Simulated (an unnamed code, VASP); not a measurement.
# PbF2 in two plane-wave programs

Wanted: the spread between two codes on one cell, functional and k mesh. The cell is taken from a series of VASP runs on this material, whose earlier steps may have relaxed, scaled or displaced it; both programs get it as it stands. Other levels of theory on this material are compared in a session of their own.

Method: plane waves, with VASP 6.6.1 beside it; dielectric response at PBEsol, in the unnamed code.

### Step 1. Starting point

The structure is orthorhombic, space group Pnma (No. 62). Conventional cell: a = 6.398 Å, b = 3.859 Å, c = 7.641 Å, α = 90.00°, β = 90.00°, γ = 90.00°. Nearest to Pb lie 7 F at 2.42 to 2.61 Å. Nearest to F lie 4 Pb at 2.45 to 2.59 Å. Nearest to F lie 3 Pb at 2.42 to 2.61 Å. Farther neighbours and most contacts between anions are not listed.

### Step 2. The unnamed code: dielectric response, PBEsol

The unnamed code runs on its default PAW (the set named soft_2) files.

The response to a field tests empty states and converges slowly with the mesh.

File input.yaml:

```yaml
crystal:
  lattice:
    - [6.3983080314, 0.0, 0.0]
    - [0.0, 3.8588839109, 0.0]
    - [0.0, 0.0, 7.6407759165]
  atoms:
    - { symbol: Pb, position: [0.743868781, 0.75, 0.1052510228] }
    - { symbol: Pb, position: [0.256131219, 0.25, 0.8947489772] }
    - { symbol: Pb, position: [0.756131219, 0.25, 0.6052510228] }
    - { symbol: Pb, position: [0.243868781, 0.75, 0.3947489772] }
    - { symbol: F, position: [0.1407002138, 0.75, 0.0670908324] }
    - { symbol: F, position: [0.8592997862, 0.25, 0.9329091676] }
    - { symbol: F, position: [0.3592997862, 0.25, 0.5670908324] }
    - { symbol: F, position: [0.6407002138, 0.75, 0.4329091676] }
    - { symbol: F, position: [0.5239141385, 0.75, 0.8474349737] }
    - { symbol: F, position: [0.4760858615, 0.25, 0.1525650263] }
    - { symbol: F, position: [0.9760858615, 0.25, 0.3474349737] }
    - { symbol: F, position: [0.0239141385, 0.75, 0.6525650263] }
hamiltonian:
  xc: pbesol
  pseudopotentials: { kind: paw }
kpoints:
  mp_grid: { grid: [5, 9, 5] }
scf:
  occupations: { method: fixed }
dielectric:
  method: response
```

Run with:

```bash
dft run input.yaml --threads 4 --pin off --max-ram 9216MiB --backend cpu --events-out ev --progress --plain --runs-dir out
```

Numbers of over 12 decimals in the logs are rounded to 6 here.

Log:

```text
Engine: dft, aarch64-unknown-linux-gnu
Pseudopotentials: kind: paw
Pseudopotential: Pb, paw, valence charge 14, recommended cutoff 420 eV (normal), Pb.paw
Pseudopotential: F, paw, valence charge 7, recommended cutoff 420 eV (normal), F.paw
Functional definition: PBEsol
  exchange = pbesol_x
  correlation = pbesol_c
Crystal: 12 atoms, lattice volume = 188.653 Å³
Basis set: ecut = 420 eV, 3721 PW (Γ), exchange–correlation on 96×60×108 points (8 copies of the dense FFT grid, shifted against one another)
Bands: 68, of which v1, the nominal top of the filled ones, is band 56 counted from 1 (55 counted from 0)
Symmetry: 8 space group operations
k-points: 113 of 225 (irreducible under 1 space group operation, time reversal used)
Non-local potential: Pb, projectors of the file, l = 0: 2, l = 1: 2, l = 2: 2, l = 3: 2
Non-local potential: F, projectors of the file, l = 0: 2, l = 1: 2, l = 2: 1
PAW form: soft (Blöchl's): semilocal exchange-correlation on the pseudo side does not see the compensation charge
PAW frozen core: Pb, regenerated for the run's functional, and the local potential with it (the file was generated under x = pbe(κ = 0.804, μ = 0.219515), c = pbe(β = 0.066725))
PAW frozen core: F, regenerated for the run's functional, and the local potential with it (the file was generated under x = pbe(κ = 0.804, μ = 0.219515), c = pbe(β = 0.066725))
PAW one-centre angular grid: Pb, 590 points (default); XC on 64 Gauss nodes
PAW one-centre angular grid: F, 110 points (default); XC on 64 Gauss nodes
Initial density: superposition of atomic densities (neutral atoms: chi_scale 0, normalization atom), corrected by the library's trained network
Initial wavefunctions: pseudopotential atomic-orbital guess
Functional: x = pbesol(κ = 0.804, μ = 0.123457), c = pbesol(β = 0.046)
SCF iter   1: F=—  HF=-53428.888550 eV  |F-HF|=—  |Δ(HF+E_count)|=         —  Δρ=1.62e-2  dr2=3.46e-1  ethr=1.77e-3  ⟨swp⟩=5.0  Hψ=24848  notcnv=0  defer=1020
preconditioner: auto → Resta (q_TF=auto, 2.501 Å⁻¹)  ε∞=4.2  [insulator: Δε(μ)=4.088 eV  Ē_g=16.050 eV  n_scr=44 (ndim 8)  ℏωp=28.6 eV  f_vac=0.033  ε∞_Penn≈4.2]
SCF iter   2: F=—  HF=-53428.806170 eV  |F-HF|=—  |Δ(HF+E_count)|=   8.24e-2  Δρ=4.32e-3  dr2=1.44e-2  ethr=3.08e-4  ⟨swp⟩=2.4  Hψ=15312  notcnv=0  defer=1103
SCF iter   3: F=—  HF=-53428.802900 eV  |F-HF|=—  |Δ(HF+E_count)|=   3.27e-3  Δρ=1.08e-3  dr2=1.50e-3  ethr=1.29e-5  ⟨swp⟩=2.3  Hψ=13304  notcnv=0  defer=1130
SCF iter   4: F=—  HF=-53428.803076 eV  |F-HF|=—  |Δ(HF+E_count)|=   1.76e-4  Δρ=2.62e-4  dr2=1.10e-4  ethr=1.34e-6  ⟨swp⟩=2.0  Hψ=12483  notcnv=0  defer=1130
SCF iter   5: F=—  HF=-53428.803123 eV  |F-HF|=—  |Δ(HF+E_count)|=   4.68e-5  Δρ=2.21e-4  dr2=5.88e-5  ethr=9.85e-8  ⟨swp⟩=2.0  Hψ=13161  notcnv=0  defer=1055
SCF iter   6: F=—  HF=-53428.803116 eV  |F-HF|=—  |Δ(HF+E_count)|=   6.78e-6  Δρ=2.76e-5  dr2=1.07e-6  ethr=5.25e-8  ⟨swp⟩=2.0  Hψ=12709  notcnv=0  defer=970
SCF iter   7: F=—  HF=-53428.803117 eV  |F-HF|=—  |Δ(HF+E_count)|=   1.25e-6  Δρ=7.90e-6  dr2=1.40e-7  ethr=9.58e-10  ⟨swp⟩=2.0  Hψ=10003  notcnv=0  defer=933
SCF iter   8: F=—  HF=-53428.803118 eV  |F-HF|=—  |Δ(HF+E_count)|=   1.97e-7  Δρ=1.68e-6  dr2=5.58e-9  ethr=1.25e-10  ⟨swp⟩=2.0  Hψ=11170  notcnv=0  defer=932
SCF iter   9: F=—  HF=-53428.803118 eV  |F-HF|=—  |Δ(HF+E_count)|=   6.34e-9  Δρ=3.41e-7  dr2=1.74e-10  ethr=4.98e-12  ⟨swp⟩=2.0  Hψ=12134  notcnv=0  defer=932
SCF iter  10: F=-53428.803118 eV  HF=-53428.803118 eV  |F-HF|=1.46e-11  |Δ(HF+E_count)|=  1.16e-10  Δρ=5.69e-8  dr2=7.33e-12  ethr=1.00e-12  ⟨swp⟩=8.7  Hψ=30108  notcnv=0
SCF 1 converged in 10 iterations: F = -53428.803118 eV  dr2 = 7.33e-12
  greatest PAW one-centre occupation: 0.984 electrons in one spin orbital (limit 2), on the Pb atom at site 3 (counted from 0), in its partial waves of l = 2
NSCF: frozen V_eff on 7 k-points
DFPT response loops at Γ: preconditioner auto → Resta (q_TF=auto, 2.501 Å⁻¹)  ε∞=3.8 (no band partly filled); β = 1.00, the filter's whole step (`scf.mixing.beta` (0.50) is not read by the response loops at its default; to damp them type it under 1.00, their step now; it binds the ground state too); Broyden in place of MSR1
SCF converged after 10 iterations
Free energy (F): -53428.803118 eV
Harris-Foulkes:  -53428.803118 eV  (|F-HF|=1.46e-11)
Internal energy: -53428.803118 eV  (E = F + TS)
E sigma→0 (E₀):  -53428.803118 eV
Fermi energy:    6.207249 eV
--- Per-component energies (eV) ---
  E_band       = -383.134108
  E_kinetic    = 2790.500636
  E_local      = -8193.789513  (includes V_loc(G=0)·N_el)
  E_nonlocal   = 1999.535334
  E_hartree    = 3101.545702
  E_xc         = -1508.923821
  E_vxc        = -1345.746793  (∫ρ·V_xc dr)
  E_paw        = -42553.431553  (= ΣΔE_a)
  E_vpaw       = -1836.741486  (= ΣTr[D̂ρ^β])
  E_aug_tail   = 0.016263  (compensation charges beyond the density's cutoff)
  E_ewald      = -9064.844173
  E_core_change = 0.588007  (= ΣΔE_core)
  E_smearing   = -0.000000  (= −TS)
  E_closure    = 0.000000  (closes the sum)
  Σ components = -53428.803118   (vs F -53428.803118, Δ=0.00e0)
--- Band table (eV; the first three rows and the last of 113) ---
  k-point 0: bands = [... 52 lower, 4.3794, 5.8106, 5.8981, 5.9571, 10.4112, 10.9829, 11.7911, 11.8132, ... 8 higher]
  k-point 1: bands = [... 52 lower, 4.3676, 5.6009, 5.9297, 6.0205, 10.5309, 11.1747, 11.6312, 11.8535, ... 8 higher]
  k-point 2: bands = [... 52 lower, 4.7184, 5.1932, 5.9952, 6.0379, 10.8391, 11.2412, 11.6897, 12.0800, ... 8 higher]
  k-point 112: bands = [... 52 lower, 5.1054, 5.5138, 5.7958, 5.9305, 10.7227, 10.7665, 11.1851, 11.8173, ... 8 higher]
--- Dielectric response (ions clamped): 3 representative field directions + reference, on 113 of 225 k-points (Σ response iterations 31) ---
  k mesh reduced under 1 symmetry operation, with k and −k counted as one. Each operation leaves every solved perturbation unchanged. A smaller set is not considered because the run solves the response to a homogeneous field
  ε∞ (high-frequency dielectric tensor):
        3.750772     0.000000     0.000000
        0.000000     3.777515     0.000000
        0.000000     0.000000     3.643978
  Born effective charges Z* (e; rows j = field, columns β = displacement):
    site 0:
         3.27207    0.00000   -0.02736
        -0.00000    3.33259    0.00000
        -0.06066    0.00000    3.17457
    site 1:
         3.27207    0.00000   -0.02736
        -0.00000    3.33259   -0.00000
        -0.06066   -0.00000    3.17457
    site 2:
         3.27207    0.00000    0.02736
        -0.00000    3.33259    0.00000
         0.06066    0.00000    3.17457
    site 3:
         3.27207    0.00000    0.02736
        -0.00000    3.33259   -0.00000
         0.06066   -0.00000    3.17457
    site 4:
        -1.54804    0.00000    0.28494
        -0.00000   -1.65169    0.00000
         0.17594    0.00000   -1.69796
    site 5:
        -1.54804    0.00000    0.28494
        -0.00000   -1.65169   -0.00000
         0.17594    0.00000   -1.69796
    site 6:
        -1.54804    0.00000   -0.28494
        -0.00000   -1.65169    0.00000
        -0.17594    0.00000   -1.69796
    site 7:
[...]
site 8:
[...]
site 9:
[...]
0.00000   -1.68090    0.00000
        -0.12892    0.00000   -1.47661
    site 10:
        -1.72402    0.00000    0.21741
         0.00000   -1.68090    0.00000
         0.12892    0.00000   -1.47661
    site 11:
        -1.72402    0.00000    0.21741
         0.00000   -1.68090    0.00000
         0.12892    0.00000   -1.47661
  Z* charge neutrality: 2.506e-5 e pre-enforcement
  k-mesh period / interband length: 32.0 Å / 1.30 Å = 24.66 at k = (0.0000, 0.0000, 0.0000), direct gap 4.454 eV — 14 or more, which is no proof of convergence
```

Run time: 8.2 min. Hardware: 4 threads of Arm Neoverse V1, shared host; peak memory 4.5 GiB; 32 min of CPU time.

(Continued in part 2 of 2.)

[Lines on the potential files, build, host, timing and source positions are cut from VASP's logs without a mark.]

[Logs are printed without paths, hosts, clocks, repeated set-up lines and the standing remarks that a program may print on its own settings, such as how far it seeks lower states.]

[Hosts, paths, dates, database ids (printed as entryN), source tags and the programs' standing remarks are cut or masked in the printed files.]
